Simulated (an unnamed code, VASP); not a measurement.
# Cross-check of NiO between VASP and the unnamed code, part 2 of 2

Aim: how closely do two programs agree when they are given the same cell, functional and k mesh?  The cell comes out of the VASP series on this material, whose earlier steps may have relaxed, scaled or displaced it; both programs get it as it stands.

VASP 6.6.1 and the unnamed code.

So far: The starting structure; the unnamed code: relaxation of cell and atoms, PBE with D3(BJ), DFT+U.

## Step 3: VASP: relaxation of cell and atoms, PBE with D3(BJ), DFT+U

Level of this step: PBE with D3(BJ), DFT+U (Ni d 5 eV), spin-polarised from an antiferromagnetic start; plane waves and PAW (Ni, O) (VASP).

The same cell, functional, mesh and smearing now go to VASP, with its own data sets and cutoff.

Lines of VASP's logs that name or quote its potential files are left out.

INCAR reads:

```
SYSTEM = NiO
PREC = Accurate
ENCUT = 520
EDIFF = 1E-06
NELM = 100
ISMEAR = 0
SIGMA = 0.05
LREAL = .FALSE.
ALGO = Normal
GGA = PE
IVDW = 12
NBANDS = 24
ISPIN = 2
MAGMOM = 1.69 -1.69 0 0
LDAU = .TRUE.
LDAUTYPE = 2
LDAUL = 2 -1
LDAUU = 5 0
LDAUJ = 0 0
LDAUPRINT = 1
LASPH = .TRUE.
LMAXMIX = 4
LORBIT = 11
LWAVE = .FALSE.
LCHARG = .FALSE.
KPAR = 4
IBRION = 2
NSW = 60
ISIF = 3
EDIFFG = -0.01
```

POSCAR reads:

```
NiO
1.0
    0.0000000000      2.0859016414      2.0859016414
    2.0859016414      0.0000000000      2.0859016414
    4.1718032828      4.1718032828      0.0000000000
Ni O
2 2
Direct
    0.0000000000      0.0000000000      0.0000000000
    0.0000000000      0.0000000000      0.5000000000
    0.5000000000      0.5000000000      0.2500000000
    0.5000000000      0.5000000000      0.7500000000
```

KPOINTS reads:

```
Automatic mesh
0
Gamma
9 9 9
0 0 0
```

Potentials, in the order of the species: Ni and O (PBE family, release 64).

On the command line:

```sh
> mpirun -np 4 vasp_std
```

Numbers of over 12 decimals in the logs are rounded to 6 here.

Output:

```text
[banner, memory and clock lines left out]
running    4 mpi-ranks, on    1 nodes
 distrk:  each k-point on    1 cores,    4 groups
 distr:  one band on    1 cores,    1 groups

 POSCAR found type information on POSCAR NiO
 POSCAR found :  2 types and       4 ions
 LDA part: xc-table for (Slater+PW92), standard interpolation
 POSCAR, INCAR and KPOINTS ok, starting setup
 FFT: planning ... GRIDC
 FFT: planning ... GRID_SOFT
 FFT: planning ... GRID
 WAVECAR not read
 entering main loop
       N       E                     dE             d eps       ncg     rms          rms(c)
DAV:   1     0.249812216327E+03    0.24981E+03   -0.15340E+04  8368   0.178E+03
DAV:   2     0.335339383033E+01   -0.24646E+03   -0.22345E+03  8744   0.362E+02
DAV:   3    -0.203918884278E+02   -0.23745E+02   -0.22998E+02  9400   0.130E+02
DAV:   4    -0.207946757144E+02   -0.40279E+00   -0.40235E+00  9088   0.173E+01
DAV:   5    -0.208039286889E+02   -0.92530E-02   -0.92527E-02  9832   0.253E+00    0.216E+01
DAV:   6    -0.195409625397E+02    0.12630E+01   -0.20337E+01 11768   0.103E+02    0.230E+01
DAV:   7    -0.205846922886E+02   -0.10437E+01   -0.43966E+00  9792   0.422E+01    0.116E+01
DAV:   8    -0.207677327529E+02   -0.18304E+00   -0.92473E-01 11272   0.183E+01    0.852E+00
DAV:   9    -0.208761752219E+02   -0.10844E+00   -0.14062E-01 10232   0.135E+01    0.145E+00
DAV:  10    -0.208732722669E+02    0.29030E-02   -0.67474E-02 12176   0.504E+00    0.419E-01
DAV:  11    -0.208756185138E+02   -0.23462E-02   -0.21420E-02  8248   0.147E+00    0.133E-01
DAV:  12    -0.208758561082E+02   -0.23759E-03   -0.35453E-04 10904   0.227E-01    0.751E-02
DAV:  13    -0.208759552794E+02   -0.99171E-04   -0.18909E-04 10320   0.402E-01    0.446E-02
DAV:  14    -0.208759710657E+02   -0.15786E-04   -0.66167E-05 10096   0.188E-01    0.117E-02
DAV:  15    -0.208759734527E+02   -0.23870E-05   -0.11144E-05  9264   0.365E-02    0.481E-03
DAV:  16    -0.208759738846E+02   -0.43191E-06   -0.35179E-07  4848   0.160E-02
   1 F= -.21941245E+02 E0= -.21941245E+02  d E =-.219412E+02  mag=    -0.0000
 curvature:   0.00 expect dE= 0.000E+00 dE for cont linesearch  0.000E+00
 trial: gam= 0.00000 g(F)=  0.353E-58 g(S)=  0.198E-02 ort = 0.000E+00 (trialstep = 0.100E+01)
 search vector abs. value=  0.198E-02
 bond charge predicted
       N       E                     dE             d eps       ncg     rms          rms(c)
DAV:   1    -0.208880289846E+02   -0.12056E-01   -0.31982E-01  8200   0.895E+00    0.102E+00
DAV:   2    -0.208717336683E+02    0.16295E-01   -0.52508E-02  8936   0.491E+00    0.766E-01
DAV:   3    -0.208706431146E+02    0.10906E-02   -0.22105E-03  9760   0.725E-01    0.400E-01
DAV:   4    -0.208703330175E+02    0.31010E-03   -0.55239E-04  8984   0.266E-01    0.174E-01
DAV:   5    -0.208701682654E+02    0.16475E-03   -0.68044E-05 14624   0.275E-01    0.654E-02
DAV:   6    -0.208701595933E+02    0.86722E-05   -0.96928E-05  8408   0.212E-01    0.227E-02
DAV:   7    -0.208701609121E+02   -0.13188E-05   -0.15790E-05 11136   0.521E-02    0.114E-02
DAV:   8    -0.208701616031E+02   -0.69105E-06   -0.68945E-07  4600   0.322E-02
   2 F= -.21941441E+02 E0= -.21941441E+02  d E =-.195101E-03  mag=    -0.0000
 trial-energy change:   -0.000195  1 .order   -0.000113   -0.001984    0.001759
 step:   0.5626(harm=  0.5301)  dis= 0.00000  next Energy=   -21.941818 (dE=-0.573E-03)
 bond charge predicted
       N       E                     dE             d eps       ncg     rms          rms(c)
DAV:   1    -0.208765201937E+02   -0.63593E-02   -0.61103E-02  8192   0.392E+00    0.447E-01
DAV:   2    -0.208733999460E+02    0.31202E-02   -0.10091E-02  8896   0.217E+00    0.340E-01
DAV:   3    -0.208731878438E+02    0.21210E-03   -0.41532E-04  9712   0.325E-01    0.176E-01
DAV:   4    -0.208731245701E+02    0.63274E-04   -0.11071E-04  8872   0.111E-01    0.770E-02
DAV:   5    -0.208730914735E+02    0.33097E-04   -0.12682E-05 14240   0.125E-01    0.302E-02
DAV:   6    -0.208730887226E+02    0.27509E-05   -0.19153E-05  8416   0.943E-02    0.981E-03
DAV:   7    -0.208730892559E+02   -0.53334E-06   -0.27485E-06  7192   0.235E-02
   3 F= -.21941792E+02 E0= -.21941792E+02  d E =-.547054E-03  mag=    -0.0000
 curvature:  -0.26 expect dE=-0.823E-05 dE for cont linesearch -0.321E-05
 trial: gam= 0.00000 g(F)=  0.163E-58 g(S)=  0.312E-04 ort =-0.155E-03 (trialstep = 0.913E+00)
 search vector abs. value=  0.312E-04
 reached required accuracy - stopping structural energy minimisation
```

Hardware: 4 MPI ranks of Intel Xeon 6975P-C (Granite Rapids), shared host.

From OUTCAR (step 3):

```text
ion  position               nearest neighbor table
   1  0.000  0.000  0.000-   4 2.09   3 2.09   4 2.09   3 2.09   4 2.09   3 2.09   2 2.95   2 2.95
                             2 2.95   2 2.95   2 2.95   2 2.95
   2  0.000  0.000  0.500-   3 2.09   3 2.09   4 2.09   3 2.09   4 2.09   4 2.09   1 2.95   1 2.95
                             1 2.95   1 2.95   1 2.95   1 2.95
   3  0.500  0.500  0.250-   1 2.09   1 2.09   2 2.09   1 2.09   2 2.09   2 2.09
   4  0.500  0.500  0.750-   2 2.09   1 2.09   2 2.09   1 2.09   2 2.09   1 2.09

  LATTYP: Found a trigonal (rhomboedric) cell.
 ALAT       =     5.1093946751
 COS(alpha) =     0.8333333333

 Subroutine GETGRP returns: Found 12 space group operations
 (whereof 12 operations were pure point group operations)

The static configuration has the point symmetry D_3d.

 Found     85 irreducible k-points:

   k-points           NKPTS =     85   k-points in BZ     NKDIM =     85   number of bands    NBANDS=     24

   dimension x,y,z NGX =    24 NGY =   24 NGZ =   48
   dimension x,y,z NGXF=    48 NGYF=   48 NGZF=   96

   ENCUT  =  520.0 eV  38.22 Ry    6.18 a.u.   5.48  5.48 10.97*2*pi/ulx,y,z

   NELECT =      32.0000    total number of electrons

 k-points in reciprocal lattice and weights: Automatic mesh
   0.00000000  0.00000000  0.00000000       0.001
   0.11111111  0.00000000  0.00000000       0.008
   0.22222222  0.00000000  0.00000000       0.008
   0.33333333  0.00000000  0.00000000       0.008
   0.44444444  0.00000000  0.00000000       0.008
   0.11111111  0.11111111  0.00000000       0.008
   0.22222222  0.11111111  0.00000000       0.016
   0.33333333  0.11111111  0.00000000       0.016
   0.44444444  0.11111111  0.00000000       0.016
[...]
-0.11111111 -0.22222222  0.22222222       0.016
[...]
spin component  2

  0.9802 -0.0000 -0.0000 -0.0000 -0.0000
 -0.0000  0.9802 -0.0000  0.0000  0.0000
 -0.0000 -0.0000  1.0244 -0.0000 -0.0000
 -0.0000  0.0000 -0.0000  0.9802 -0.0000
 -0.0000  0.0000 -0.0000 -0.0000  1.0244

 occupancies and eigenvectors

  o =  0.1776  v =  0.0003  0.0001 -1.0000  0.0001 -0.0019  0.0000  0.0000  0.0000  0.0000  0.0000      0.0000  0.0000  0.0000  0.0000  0.0000  0.0000  0.0000  0.0000  0.0000  0.0000
  o =  0.1776  v =  0.0000  0.0002 -0.0019 -0.0002  1.0000  0.0000  0.0000  0.0000  0.0000  0.0000      0.0000  0.0000  0.0000  0.0000  0.0000  0.0000  0.0000  0.0000  0.0000  0.0000
  o =  0.9778  v =  0.5940 -0.1881  0.0002  0.7821  0.0002  0.0000  0.0000  0.0000  0.0000  0.0000      0.0000  0.0000  0.0000  0.0000  0.0000  0.0000  0.0000  0.0000  0.0000  0.0000
  o =  0.9778  v =  0.5602  0.7945  0.0002 -0.2344 -0.0002  0.0000  0.0000  0.0000  0.0000  0.0000      0.0000  0.0000  0.0000  0.0000  0.0000  0.0000  0.0000  0.0000  0.0000  0.0000
  o =  0.9778  v =  0.5774 -0.5774 -0.0000 -0.5774  0.0000  0.0000  0.0000  0.0000  0.0000  0.0000      0.0000  0.0000  0.0000  0.0000  0.0000  0.0000  0.0000  0.0000  0.0000  0.0000
  o =  0.9802  v =  0.0000  0.0000  0.0000  0.0000  0.0000 -0.2603  0.5401 -0.0004 -0.8004 -0.0013      0.0000  0.0000  0.0000  0.0000  0.0000  0.0000  0.0000  0.0000  0.0000  0.0000
  o =  0.9802  v =  0.0000  0.0000  0.0000  0.0000  0.0000  0.7739  0.6123  0.0013  0.1616 -0.0004      0.0000  0.0000  0.0000  0.0000  0.0000  0.0000  0.0000  0.0000  0.0000  0.0000
  o =  0.9802  v =  0.0000  0.0000  0.0000  0.0000  0.0000 -0.5774  0.5774 -0.0000  0.5774 -0.0000      0.0000  0.0000  0.0000  0.0000  0.0000  0.0000  0.0000  0.0000  0.0000  0.0000
  o =  1.0244  v =  0.0000  0.0000  0.0000  0.0000  0.0000  0.0000  0.0010 -0.0000 -0.0010  1.0000      0.0000  0.0000  0.0000  0.0000  0.0000  0.0000  0.0000  0.0000  0.0000  0.0000
  o =  1.0244  v =  0.0000  0.0000  0.0000  0.0000  0.0000  0.0011  0.0006 -1.0000  0.0006 -0.0000      0.0000  0.0000  0.0000  0.0000  0.0000  0.0000  0.0000  0.0000  0.0000  0.0000

 average (electrostatic) potential at core
       1 -84.1218       2 -84.1218       3 -67.6054       4 -67.6054

 E-fermi :   6.7712

 spin component 1
 k-point     1 :       0.0000    0.0000    0.0000
  band No.  band energies     occupation
    ...
     12       5.5089      1.00000
     13       5.5089      1.00000
     14       5.5166      1.00000
     15       5.6949      1.00000
     16       5.6950      1.00000
     17       9.8590      0.00000
     18      10.4336      0.00000
     19      10.4342      0.00000
     20      13.7694      0.00000
     21      18.3650      0.00000
    ...

 k-point     2 :       0.1111    0.0000    0.0000
  band No.  band energies     occupation
    ...
     12       4.9929      1.00000
     13       5.0468      1.00000
     14       5.1099      1.00000
     15       6.0395      1.00000
     16       6.1426      1.00000
     17      10.2655      0.00000
     18      10.3387      0.00000
     19      10.7183      0.00000
     20      14.5046      0.00000
     21      18.1937      0.00000
    ...

 k-point     3 :       0.2222    0.0000    0.0000
  band No.  band energies     occupation
    ...
     12       4.6783      1.00000
     13       4.7718      1.00000
     14       4.8682      1.00000
     15       6.1532      1.00000
     16       6.3502      1.00000
     17      10.2354      0.00000
     18      10.2503      0.00000
     19      12.2565      0.00000
     20      15.6796      0.00000
     21      17.8662      0.00000
    ...

 k-point     4 :       0.3333    0.0000    0.0000
  band No.  band energies     occupation
    ...
     12       4.4618      1.00000
     13       4.6087      1.00000
     14       4.8813      1.00000
     15       6.0711      1.00000
     16       6.1418      1.00000
     17      10.3817      0.00000
     18      10.4857      0.00000
     19      13.4089      0.00000
     20      15.3286      0.00000
     21      18.4610      0.00000
    ...

 k-point     5 :       0.4444    0.0000    0.0000
  band No.  band energies     occupation
    ...
     12       4.3435      1.00000
     13       4.3439      1.00000
     14       4.9805      1.00000
     15       5.8588      1.00000
     16       5.9940      1.00000
     17      10.5640      0.00000
     18      10.7201      0.00000
     19      13.7596      0.00000
     20      14.5175      0.00000
     21      18.3888      0.00000
    ...

 k-point     6 :       0.1111    0.1111    0.0000
  band No.  band energies     occupation
    ...
     12       4.8620      1.00000
     13       5.5212      1.00000
     14       5.5827      1.00000
     15       5.6246      1.00000
     16       5.9224      1.00000
     17       9.9704      0.00000
     18      10.4440      0.00000
     19      11.1750      0.00000
     20      14.4504      0.00000
     21      18.2993      0.00000
    ...

 Edisp (eV)   -1.06870

  Total       0.02121     0.02121     0.02121    -0.01436     0.01436     0.01436
  in kB       0.94049     0.94049     0.94049    -0.63681     0.63681     0.63681
  external pressure =        0.94 kB  Pullay stress =        0.00 kB

  energy-cutoff  :      520.00
  volume of cell :       36.13
      direct lattice vectors                 reciprocal lattice vectors
     0.000000000  2.082925530  2.082925530    -0.240082672  0.240011305  0.240082672
     2.082925530  0.000000000  2.082925530     0.240011305 -0.240082672  0.240082672
     4.164613083  4.164613083  0.001237977     0.120077019  0.120077019 -0.120077019

 POSITION                                       TOTAL-FORCE (eV/Angst)
 -----------------------------------------------------------------------------------
      0.00000      0.00000      0.00000        -0.000000     -0.000000     -0.000000
      2.08231      2.08231      0.00062        -0.000000     -0.000000     -0.000000
      2.08262      2.08262      2.08324        -0.000000      0.000000      0.000000
      4.16492      4.16492      2.08385         0.000000      0.000000     -0.000000
 -----------------------------------------------------------------------------------
    total drift:                                0.000000     -0.000000     -0.000000

  FREE ENERGIE OF THE ION-ELECTRON SYSTEM (eV)
  ---------------------------------------------------
  free  energy   TOTEN  =       -21.9417924728 eV

  energy  without entropy=      -21.9417924728  energy(sigma->0) =      -21.94179247

 reached required accuracy - stopping structural energy minimisation

 total charge
# of ion       s       p       d       tot
------------------------------------------
    1        0.342   0.425   8.250   9.018
    2        0.342   0.425   8.250   9.018
    3        1.551   3.469   0.000   5.021
    4        1.551   3.469   0.000   5.021
--------------------------------------------------
tot          3.787   7.789  16.500  28.077

 magnetization (x)
# of ion       s       p       d       tot
------------------------------------------
    1       -0.004  -0.008   1.699   1.688
    2        0.004   0.008  -1.699  -1.688
    3        0.000   0.000   0.000   0.000
    4        0.000   0.000   0.000   0.000
--------------------------------------------------
tot          0.000   0.000  -0.000  -0.000

[... 1 further part left out ...]
```

CONTCAR:

```
NiO
   1.00000000000000
     0.0000000000000000    2.0829255300253067    2.0829255300253067
     2.0829255300253067    0.0000000000000000    2.0829255300253067
     4.1646130827711811    4.1646130827711811    0.0012379772794329
  Ni              O
     2     2
Direct
     0.0000000000000000    0.0000000000000000    0.0000000000000000
     0.0000000000000000    0.0000000000000000    0.5000000000000000
     0.5000000000000000    0.5000000000000000    0.2500000000000000
     0.5000000000000000    0.5000000000000000    0.7500000000000000
```

The magnetic state follows from one typed start and may not be the lowest. The gap is read on the k-mesh alone, so it is an upper bound where the band edges lie off the mesh. The run keeps the 12 symmetry operations of its start, so it cannot find a distortion of lower symmetry.

## Step 4: Comparison

Known differences besides the PAW data sets themselves: U acts on the PAW sphere in VASP and on atomic orbitals in the unnamed code, so only states and trends compare; both relaxations stop at a tolerance, which leaves soft axes loose, and VASP keeps its plane-wave basis; the data sets hold 48 valence electrons in the unnamed code (default PAW (the set named soft_2) files) and 32 in VASP; the cutoff is 420 eV in the unnamed code and 520 eV in VASP; the unnamed code adds a Pulay correction to the stress that steers its cell, VASP none; site moments are counted in spheres of each program's own size. Total energies have different zeros and are not compared.

Both answers:

| quantity | unnamed code | VASP | difference |
| --- | --- | --- | --- |
| volume (Å³) | 37.37 | 36.13 | +3.43 % |
| edge a after relaxation, in the typed setting (Å) | 2.980 | 2.946 | +1.17 % |
| edge c after relaxation, in the typed setting (Å) | 5.954 | 5.890 | +1.09 % |
| moment on Ni1 (μB) | 1.64 | 1.69 | -0.05 |
| moment on Ni2 (μB) | -1.64 | -1.69 | +0.05 |

The walks stopped with 0.01 GPa left in the unnamed code and 0.09 GPa in VASP; each walk ends within a tolerance, so the volume difference is uncertain by about these residues over the bulk modulus, most in soft cells.

## Step 5: Results

```
difference in moment on Ni1 (relaxation of cell and atoms, PBE with D3(BJ), DFT+U) : -0.048 μB
difference in volume (relaxation of cell and atoms, PBE with D3(BJ), DFT+U)        : +3.4 %
```

In words: The difference in moment on Ni1 is -0.048 μB (relaxation of cell and atoms, PBE with D3(BJ), DFT+U). Among the rows given in per cent, the largest difference of the relaxation of cell and atoms, PBE with D3(BJ), DFT+U pair is in volume, +3.4 %. How closely two codes agree says nothing of how well the functional describes the real material.

[Lines on the potential files, build, host, timing and source positions are cut from VASP's logs without a mark.]

[Logs are printed without paths, hosts, clocks, repeated set-up lines and the standing remarks that a program may print on its own settings, such as how far it seeks lower states.]

[Hosts, paths, dates, database ids (printed as entryN), source tags and the programs' standing remarks are cut or masked in the printed files.]
